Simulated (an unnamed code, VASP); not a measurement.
# BP in two plane-wave programs

One calculation is typed for both programs; each brings its own data sets. How far apart do they land? Of the first pair: The structure shown is the end of the unnamed-code relaxation below.

Program: the unnamed code. Level of theory: plane waves, with VASP 6.6.1 beside it; PBE. Results are calculated unless marked as measured.

### Step 1. Starting point

It takes space group I-4m2 (No. 119, tetragonal). Conventional cell: a = 3.152 Å, b = 3.152 Å, c = 4.588 Å, α = 90.00°, β = 90.00°, γ = 90.00°. Nearest to B lie 4 P at 1.95 Å. P has 4 B at 1.95 Å nearest. Farther neighbours are not listed.

### Step 2. The unnamed code: relaxation, PBE

The unnamed code runs on its PAW soft_1 files.

This run makes the geometry at which the two programs are then compared.

Input file input.yaml:

```yaml
crystal:
  lattice:
    - [0.0, 2.2286233577, 2.2839259651]
    - [2.2286233577, 0.0, 2.2839259651]
    - [2.2286233577, 2.2286233577, 0.0]
  atoms:
    - { symbol: B, position: [0.0, 0.0, 0.0] }
    - { symbol: P, position: [0.75, 0.75, 0.75] }
  conventional_axes: [[-1, 1, 1], [1, -1, 1], [1, 1, -1]]
kpoints:
  mp_grid: { grid: [12, 12, 12] }
hamiltonian:
  xc: pbe
  pseudopotentials: { kind: paw, paw: { folder: soft_1 } }
scf:
  occupations: { method: gaussian, width: 0.02 }
output:
  forces: true
  stress: true
  eigenvalues: true
relax:
  adjacent_minimum: "off"
  f_tol: 0.001
  max_steps: 60
  cell: { stress_tol: 0.01, fix: [a, b, gamma] }
```

Launch:

```
$ dft run input.yaml --threads 4 --pin off --max-ram 10240MiB --backend cpu --events-out ev --progress --plain --runs-dir out
```

Numbers of over 12 decimals in the logs are rounded to 6 here.

Log:

```text
Engine: dft, aarch64-unknown-linux-gnu
Pseudopotentials: kind: paw
Pseudopotential: B, paw, valence charge 3, recommended cutoff 420 eV (normal), soft_1/B.paw
Pseudopotential: P, paw, valence charge 5, recommended cutoff 420 eV (normal), soft_1/P.paw
Functional definition: PBE
  parameter kappa = 0.804
  parameter beta = 0.066725
  exchange = pbe_x(kappa = kappa, mu = beta*pi^2/3)
  correlation = pbe_c(beta = beta)
Crystal: 2 atoms, lattice volume = 22.687 Å³
Basis set: ecut = 420 eV, 443 PW (Γ), exchange–correlation on 48×48×48 points (8 copies of the dense FFT grid, shifted against one another)
Bands: 8, of which v1, the nominal top of the filled ones, is band 4 counted from 1 (3 counted from 0)
Symmetry: 8 space group operations
Space group: I-4m2 (ITA 119), of the structure as read, at distance tolerance 2.8e-5 Å
k-points: 163 of 1728 (time reversal used)
Non-local potential: B, projectors of the file, l = 0: 2, l = 1: 2, l = 2: 1
Non-local potential: P, projectors of the file, l = 0: 2, l = 1: 2, l = 2: 1
PAW form: soft (Blöchl's): semilocal exchange-correlation on the pseudo side does not see the compensation charge
PAW one-centre angular grid: B, 110 points (default); XC on 64 Gauss nodes
PAW one-centre angular grid: P, 110 points (default); XC on 64 Gauss nodes
Initial density: superposition of atomic densities (chi_scale 0.1, normalization cell, long waves kept (reshape's long-wave potential 0.00 eV rms))
Initial wavefunctions: pseudopotential atomic-orbital guess
Functional: x = pbe(κ = 0.804, μ = 0.219515), c = pbe(β = 0.066725)
SCF iter   1: F=—  HF=-913.193985 eV  |F-HF|=—  |Δ(HF+E_count)|=         —  Δρ=9.60e-2  dr2=2.33e0  ethr=3.10e-3  ⟨swp⟩=6.3  Hψ=12448  notcnv=0
preconditioner: auto → none  [insulator: Δε(μ)=1.764 eV  Ē_g=13.166 eV  σ=0.020 eV  W_gap=1.00  n_scr=0 (ndim 8)  ℏωp=22.1 eV  f_vac=0.000  D(μ)=0.00/eV (n_scr^D=0)  ε∞_Penn≈3.8]
SCF iter   2: F=—  HF=-912.466988 eV  |F-HF|=—  |Δ(HF+E_count)|=   7.27e-1  Δρ=3.10e-2  dr2=1.62e-1  ethr=3.10e-3  ⟨swp⟩=3.0  Hψ=4074  notcnv=0
SCF iter   3: F=—  HF=-912.427743 eV  |F-HF|=—  |Δ(HF+E_count)|=   3.92e-2  Δρ=1.22e-2  dr2=2.13e-2  ethr=2.02e-3  ⟨swp⟩=3.0  Hψ=2591  notcnv=0
SCF iter   4: F=—  HF=-912.424411 eV  |F-HF|=—  |Δ(HF+E_count)|=   3.33e-3  Δρ=1.48e-3  dr2=2.36e-4  ethr=2.66e-4  ⟨swp⟩=2.8  Hψ=2431  notcnv=0
SCF iter   5: F=—  HF=-912.424474 eV  |F-HF|=—  |Δ(HF+E_count)|=   6.27e-5  Δρ=1.10e-4  dr2=1.49e-6  ethr=2.96e-6  ⟨swp⟩=2.6  Hψ=2156  notcnv=0
SCF iter   6: F=—  HF=-912.424475 eV  |F-HF|=—  |Δ(HF+E_count)|=   1.13e-6  Δρ=1.17e-5  dr2=2.56e-8  ethr=1.25e-9  ⟨swp⟩=7.3  Hψ=7908  notcnv=0
SCF iter   7: F=-912.424475 eV  HF=-912.424475 eV  |F-HF|=2.39e-11  |Δ(HF+E_count)|=   1.60e-8  Δρ=8.61e-7  dr2=1.78e-10  ethr=3.20e-10  ⟨swp⟩=2.2  Hψ=4523  notcnv=0
SCF 1 converged in 7 iterations: F = -912.424475 eV  dr2 = 1.78e-10
  greatest PAW one-centre occupation: 0.767 electrons in one spin orbital (limit 2), on the P atom at site 1 (counted from 0), in its partial waves of l = 0
relax step   1: F+E_penalty+E_count = -912.42447521 eV  Δ(F+E_penalty+E_count) = +0.000e0 eV  max|allowed force component| = 1.596e-16 eV/Å  Δτ_max = 0.0000 Å  P = +6.261 GPa  Ω = 22.687 Å³  fix = [a, b, gamma]  reactions: a +8.576, b +8.576 GPa  (7 SCF iters, dr2 threshold 1.00e-7 eV, accepted)
[...]
relax step   2: F+E_penalty+E_count = -912.42491737 eV  Δ(F+E_penalty+E_count) = -4.422e-4 eV  max|allowed force component| = 7.980e-17 eV/Å  Δτ_max = 0.0000 Å  P = +5.608 GPa  Ω = 22.767 Å³  energy of the carried Pulay correction = -3.857e-5 eV  fix = [a, b, gamma]  reactions: a +8.261, b +8.261 GPa  (4 SCF iters, dr2 threshold 2.00e-7 eV, accepted)
[...]
relax step   3: F+E_penalty+E_count = -912.42492597 eV  Δ(F+E_penalty+E_count) = -8.595e-6 eV  max|allowed force component| = 1.353e-16 eV/Å  Δτ_max = 0.0000 Å  P = +5.462 GPa  Ω = 22.785 Å³  energy of the carried Pulay correction = -4.734e-5 eV  fix = [a, b, gamma]  reactions: a +8.192, b +8.192 GPa  (3 SCF iters, dr2 threshold 2.00e-7 eV, accepted)
[...]
relax step   4: F+E_penalty+E_count = -912.42497378 eV  Δ(F+E_penalty+E_count) = -4.782e-5 eV  max|allowed force component| = 1.041e-16 eV/Å  Δτ_max = 0.0000 Å  P = +5.465 GPa  Ω = 22.785 Å³  fix = [a, b, gamma]  reactions: a +8.193, b +8.193 GPa  stress off target by 9.58e-3 GPa on what of the cell is left free  SCF on the basis re-selected at this cell (its energy is not comparable with the rows above)  (5 SCF iters)
basis re-selected at this cell: Δ(F+E_penalty+E_count) = -4.782e-5 eV, ΔP = +0.003 GPa vs the last step (what re-selecting the basis moved, of the pressure what is left beyond the Pulay correction that the steps carried, after the strain that the cell walked since its last selection, with what the two solves' SCF thresholds leave and, on support functions, any second-order correction that the steps lacked; it is no m [...]
SCF converged after 5 iterations
Free energy (F): -912.424974 eV
Harris-Foulkes:  -912.424974 eV  (|F-HF|=1.14e-13)
Internal energy: -912.424974 eV  (E = F + TS)
E sigma→0 (E₀):  -912.424974 eV
Fermi energy:    10.180460 eV
--- Per-component energies (eV) ---
  E_band       = 24.011736
  E_kinetic    = 121.921999
  E_local      = -59.650844  (includes V_loc(G=0)·N_el)
  E_nonlocal   = 39.984466
  E_hartree    = 16.818387
  E_xc         = -107.254810
  E_vxc        = -101.647816  (∫ρ·V_xc dr)
  E_paw        = -636.326622  (= ΣΔE_a)
  E_vpaw       = -10.232846  (= ΣTr[D̂ρ^β])
  E_aug_tail   = 0.000006  (compensation charges beyond the density's cutoff)
  E_ewald      = -287.917554
  E_smearing   = -0.000000  (= −TS)
  E_closure    = 0.000000  (closes the sum)
  Σ components = -912.424974   (vs F -912.424974, Δ=0.00e0)
--- Forces (eV/Å), atoms counted from 1 ---
  atom   1  B     -0.00000000     0.00000000    -0.00000000
  atom   2  P      0.00000000    -0.00000000     0.00000000
  max |Σ_I F_I| component: 8.33e-17 eV/Å
--- Stress (GPa, compression-positive) ---
        8.193014       0.000000      -0.000000
        0.000000       8.193014       0.000000
       -0.000000       0.000000       0.009584
  P = ⅓ Tr σ = 5.4652 GPa (54.652 kbar)
--- Band table (eV; the first three rows and the last of 163) ---
  k-point 0: bands = ["-6.0923", "9.3926", "9.6886", "9.6886", "12.9841", "12.9841", "13.1421", "17.3275"]
  k-point 1: bands = ["-5.9644", "8.5986", "9.2858", "9.4779", "13.2810", "13.2899", "13.5052", "17.6774"]
  k-point 2: bands = ["-5.5839", "6.7128", "8.7903", "9.0379", "13.6126", "13.9325", "14.0566", "18.5437"]
  k-point 162: bands = ["-1.2972", "0.7044", "5.5924", "5.5924", "11.0907", "11.5058", "21.9128", "21.9128"]
--- Relaxed structure (3 steps of the walk, 3 accepted, 1 SCFs on fresh bases) ---
  F+E_penalty+E_count = -912.42497378 eV   max|allowed force component| = 1.041e-16 eV/Å   (the final SCF, on the basis selected at the relaxed cell)
  cell:  # Å, volume = 22.7853 Å³
    - [0, 2.2286233577, 2.293779]
    - [2.2286233577, 0, 2.293779]
    - [2.2286233577, 2.2286233577, 0]
  atoms:
    - { symbol: B, position: [0, 0, 0] }
    - { symbol: P, position: [0.750000, 0.750000, 0.750000] }
```

It took 3.8 s on 4 threads of Arm Neoverse V2, shared host; peak memory 0.33 GiB.

In the SCF lines HF is the Harris–Foulkes energy and dr2 the Hartree energy of the density residual, in eV; the loop may stop once dr2 is under the threshold and the program's other checks hold. Hψ counts applications of the Hamiltonian.

### Step 3. VASP: single point, PBE, cell relaxed in part, pair 1

The same cell, functional, mesh and smearing now go to VASP, with its own data sets.

Lines of VASP's logs that name or quote its potential files are left out.

Input file INCAR:

```
SYSTEM = BP
PREC = Accurate
ENCUT = 500
EDIFF = 1E-06
NELM = 120
ISMEAR = 0
SIGMA = 0.02
LREAL = .FALSE.
ALGO = Normal
GGA = PE
NBANDS = 10
LORBIT = 11
LWAVE = .FALSE.
LCHARG = .FALSE.
ISIF = 2
LASPH = .TRUE.
GGA_COMPAT = .FALSE.
EFERMI = MIDGAP
```

Input file POSCAR:

```
BP
1.0
    0.0000000000      2.2286233577      2.2937794570
    2.2286233577      0.0000000000      2.2937794570
    2.2286233577      2.2286233577      0.0000000000
B P
1 1
Direct
    0.0000000000      0.0000000000      0.0000000000
    0.7500000000      0.7500000000      0.7500000000
```

Input file KPOINTS:

```
Automatic mesh
0
Gamma
12 12 12
0 0 0
```

The projector-augmented-wave data sets are B and P (PBE family, release 64).

Launch:

```
$ mpirun -np 1 vasp_std
```

Log:

```text
[banner, memory and clock lines left out]
running    1 mpi-ranks, on    1 nodes
 distrk:  each k-point on    1 cores,    1 groups
 distr:  one band on    1 cores,    1 groups

 POSCAR found type information on POSCAR B P
 POSCAR found :  2 types and       2 ions
 LDA part: xc-table for (Slater+PW92), standard interpolation
 POSCAR, INCAR and KPOINTS ok, starting setup
 FFT: planning ... GRIDC
 FFT: planning ... GRID_SOFT
 FFT: planning ... GRID
 WAVECAR not read
 entering main loop
       N       E                     dE             d eps       ncg     rms          rms(c)
DAV:   1     0.850886461799E+01    0.85089E+01   -0.39267E+03  3268   0.700E+02
DAV:   2    -0.131481418378E+02   -0.21657E+02   -0.20681E+02  4678   0.110E+02
DAV:   3    -0.136665650366E+02   -0.51842E+00   -0.51730E+00  3892   0.157E+01
DAV:   4    -0.136687349427E+02   -0.21699E-02   -0.21696E-02  4048   0.117E+00
DAV:   5    -0.136687446410E+02   -0.96983E-05   -0.96981E-05  3914   0.729E-02    0.747E+00
DAV:   6    -0.130141281702E+02    0.65462E+00   -0.15212E+00  3634   0.583E+00    0.404E+00
DAV:   7    -0.129158854079E+02    0.98243E-01   -0.26554E-01  4222   0.275E+00    0.135E+00
DAV:   8    -0.129076889773E+02    0.81964E-02   -0.29328E-02  3730   0.102E+00    0.215E-01
DAV:   9    -0.129079984277E+02   -0.30945E-03   -0.65795E-04  3734   0.190E-01    0.130E-01
DAV:  10    -0.129081923992E+02   -0.19397E-03   -0.28111E-04  3800   0.110E-01    0.299E-02
DAV:  11    -0.129082011977E+02   -0.87986E-05   -0.95655E-06  4160   0.221E-02    0.325E-02
DAV:  12    -0.129082021581E+02   -0.96037E-06   -0.38488E-06  3618   0.107E-02
   1 F= -.12908202E+02 E0= -.12908202E+02  d E =0.000000E+00
```

OUTCAR, selected parts (step 3):

```text
ion  position               nearest neighbor table
   1  0.000  0.000  0.000-   2 1.95   2 1.95   2 1.95   2 1.95
   2  0.750  0.750  0.750-   1 1.95   1 1.95   1 1.95   1 1.95

  LATTYP: Found a body centered tetragonal cell.
 ALAT       =     3.1517493779
 C/A-ratio  =     1.4555595525

 Subroutine GETGRP returns: Found  8 space group operations
 (whereof  8 operations were pure point group operations)

The static configuration has the point symmetry D_2d.

 Found    163 irreducible k-points:

   k-points           NKPTS =    163   k-points in BZ     NKDIM =    163   number of bands    NBANDS=     10

   dimension x,y,z NGX =    24 NGY =   24 NGZ =   24
   dimension x,y,z NGXF=    48 NGYF=   48 NGZF=   48

   ENCUT  =  500.0 eV  36.75 Ry    6.06 a.u.   5.83  5.83  5.75*2*pi/ulx,y,z

   NELECT =       8.0000    total number of electrons

 k-points in reciprocal lattice and weights: Automatic mesh
   0.00000000  0.00000000  0.00000000       0.001
   0.08333333  0.00000000  0.00000000       0.005
   0.16666667  0.00000000  0.00000000       0.005
   0.25000000  0.00000000  0.00000000       0.005
   0.33333333  0.00000000  0.00000000       0.005
   0.41666667  0.00000000  0.00000000       0.005
   0.50000000  0.00000000  0.00000000       0.002
   0.08333333  0.08333333  0.00000000       0.001
   0.16666667  0.08333333  0.00000000       0.005
[...]
-0.33333333  0.16666667  0.50000000       0.002
  -0.25000000  0.25000000  0.50000000       0.001

 average (electrostatic) potential at core
       1 -24.4337       2 -80.9927

 E-fermi :   8.3220

 k-point     1 :       0.0000    0.0000    0.0000
  band No.  band energies     occupation
      1      -7.9531      2.00000
      2       7.5363      2.00000
      3       7.8323      2.00000
      4       7.8323      2.00000
      5      11.1235      0.00000
      6      11.1235      0.00000
      7      11.2826      0.00000
      8      15.4763      0.00000
      9      19.4082      0.00000
    ...

 k-point     2 :       0.0833    0.0000    0.0000
  band No.  band energies     occupation
      1      -7.8252      2.00000
      2       6.7405      2.00000
      3       7.4290      2.00000
      4       7.6210      2.00000
      5      11.4226      0.00000
      6      11.4306      0.00000
      7      11.6481      0.00000
      8      15.8259      0.00000
      9      19.0349      0.00000
    ...

 k-point     3 :       0.1667    0.0000    0.0000
  band No.  band energies     occupation
      1      -7.4446      2.00000
      2       4.8532      2.00000
      3       6.9329      2.00000
      4       7.1803      2.00000
      5      11.7583      0.00000
      6      12.0756      0.00000
      7      12.2016      0.00000
      8      16.6921      0.00000
      9      18.4694      0.00000
    ...

  Total        1.1319696      1.1319696     -0.0338515      0.0000000      0.0000000      0.0000000
  in kB       79.5958367     79.5958367     -2.3803089      0.0000000      0.0000000      0.0000000
  external PRESSURE =      52.2704548 kB  Pullay stress =       0.0000000 kB

  energy-cutoff  :      500.00
  volume of cell :       22.79
      direct lattice vectors                 reciprocal lattice vectors
     0.000000000  2.228623358  2.293779457    -0.224353747  0.224353747  0.217980852
     2.228623358  0.000000000  2.293779457     0.224353747 -0.224353747  0.217980852
     2.228623358  2.228623358  0.000000000     0.224353747  0.224353747 -0.217980852

 POSITION                                       TOTAL-FORCE (eV/Angst)
 -----------------------------------------------------------------------------------
      0.00000      0.00000      0.00000         0.000000      0.000000     -0.000000
      3.34294      3.34294      3.44067        -0.000000     -0.000000      0.000000
 -----------------------------------------------------------------------------------
    total drift:                                0.000000      0.000000     -0.000000

  FREE ENERGIE OF THE ION-ELECTRON SYSTEM (eV)
  ---------------------------------------------------
  free  energy   TOTEN  =       -12.9082021581 eV

  energy  without entropy=      -12.9082021581  energy(sigma->0) =      -12.90820216

 total charge
# of ion       s       p       d       tot
------------------------------------------
    1        0.673   1.304   0.000   1.978
    2        0.993   1.593   0.000   2.585
--------------------------------------------------
tot          1.666   2.897   0.000   4.563

[... 3 further parts left out ...]
```

The run ends at a pressure of 5.23 GPa.

### Step 4. Side by side

Known differences besides the potentials themselves: the cutoff is 420 eV in the unnamed code and 500 eV in VASP; the unnamed code's pressure holds a Pulay correction, VASP's none. Total energies have different zeros and are not compared.

The two programs side by side:

```csv
quantity,unnamed code,VASP,difference
pressure (GPa),5.47,5.23,+0.24
gap on the k mesh (eV),0.984,0.979,+0.005
```

A gap on the mesh is an upper bound, since the band edges may lie between its points.

### Step 5. The unnamed code: relaxation, PBE

This run makes the geometry at which the two programs are then compared. The cell compared in this pair holds 23.89 Å³, against 22.79 Å³ for the pair before.

The structure compared here is the end of the unnamed-code relaxation.

input.yaml: that of step 2 with these lines changed.

```diff
@@ -2,5 +2,5 @@
   lattice:
-    - [0.0, 2.2286233577, 2.2839259651]
-    - [2.2286233577, 0.0, 2.2839259651]
-    - [2.2286233577, 2.2286233577, 0.0]
+    - [0.0, 2.2968465218, 2.2741054671]
+    - [2.2968465218, 0.0, 2.2741054671]
+    - [2.2968465218, 2.2968465218, 0.0]
   atoms:
```

Launch:

```
$ dft run input.yaml --threads 4 --pin off --max-ram 10240MiB --backend cpu --events-out ev --progress --plain --runs-dir out
```

Log:

```text
[...]
Crystal: 2 atoms, lattice volume = 23.994 Å³
Basis set: ecut = 420 eV, 459 PW (Γ), exchange–correlation on 48×48×48 points (8 copies of the dense FFT grid, shifted against one another)
Bands: 8, of which v1, the nominal top of the filled ones, is band 4 counted from 1 (3 counted from 0)
Symmetry: 8 space group operations
[...]
k-points: 163 of 1728 (time reversal used)
[...]
P = ⅓ Tr σ = -2.4513 GPa (-24.513 kbar)
--- Band table (eV; the first three rows and the last of 163) ---
[...]
--- Relaxed structure (3 steps of the walk, 3 accepted, 1 SCFs on fresh bases) ---
[...]
cell:  # Å, volume = 23.8916 Å³
    - [0, 2.2968465218, 2.264387]
    - [2.2968465218, 0, 2.264387]
    - [2.2968465218, 2.2968465218, 0]
  atoms:
    - { symbol: B, position: [0, 0, 0] }
    - { symbol: P, position: [0.750000, 0.750000, 0.750000] }
[key lines of the parts left out:]
SCF converged after 6 iterations
Free energy (F): -912.442841 eV
Fermi energy:    9.562432 eV
```

It took 3.8 s on 4 threads of Arm Neoverse V2, shared host; peak memory 0.34 GiB.

### Step 6. VASP: single point, PBE, cell relaxed in part, pair 2

The same cell, functional, mesh and smearing now go to VASP, with its own data sets.

INCAR is that of step 3.

Input file POSCAR:

```
BP
1.0
    0.0000000000      2.2968465218      2.2643867274
    2.2968465218      0.0000000000      2.2643867274
    2.2968465218      2.2968465218      0.0000000000
B P
1 1
Direct
    0.0000000000      0.0000000000      0.0000000000
    0.7500000000      0.7500000000      0.7500000000
```

KPOINTS is that of step 3.

Launch:

```
$ mpirun -np 1 vasp_std
```

Log:

```text
[... set-up lines as in an earlier step ...]
 entering main loop
       N       E                     dE             d eps       ncg     rms          rms(c)
DAV:   1     0.853148874258E+01    0.85315E+01   -0.39517E+03  3276   0.701E+02
DAV:   2    -0.130391660445E+02   -0.21571E+02   -0.20748E+02  4576   0.108E+02
DAV:   3    -0.135832546139E+02   -0.54409E+00   -0.54306E+00  4016   0.160E+01
DAV:   4    -0.135854301372E+02   -0.21755E-02   -0.21753E-02  4036   0.117E+00
[...]
DAV:  10    -0.129250356826E+02   -0.20045E-03   -0.28959E-04  3846   0.111E-01    0.290E-02
DAV:  11    -0.129250451931E+02   -0.95105E-05   -0.10237E-05  4158   0.229E-02    0.300E-02
DAV:  12    -0.129250461890E+02   -0.99586E-06   -0.39050E-06  3674   0.107E-02
   1 F= -.12925046E+02 E0= -.12925046E+02  d E =0.000000E+00
```

[end of part 1 of 2]

[Lines on the potential files, build, host, timing and source positions are cut from VASP's logs without a mark.]

[Logs are printed without paths, hosts, clocks, repeated set-up lines and the standing remarks that a program may print on its own settings, such as how far it seeks lower states.]

[Hosts, paths, dates, database ids (printed as entryN), source tags and the programs' standing remarks are cut or masked in the printed files.]

[VASP runs that did not converge can be left out without a line of their own.]
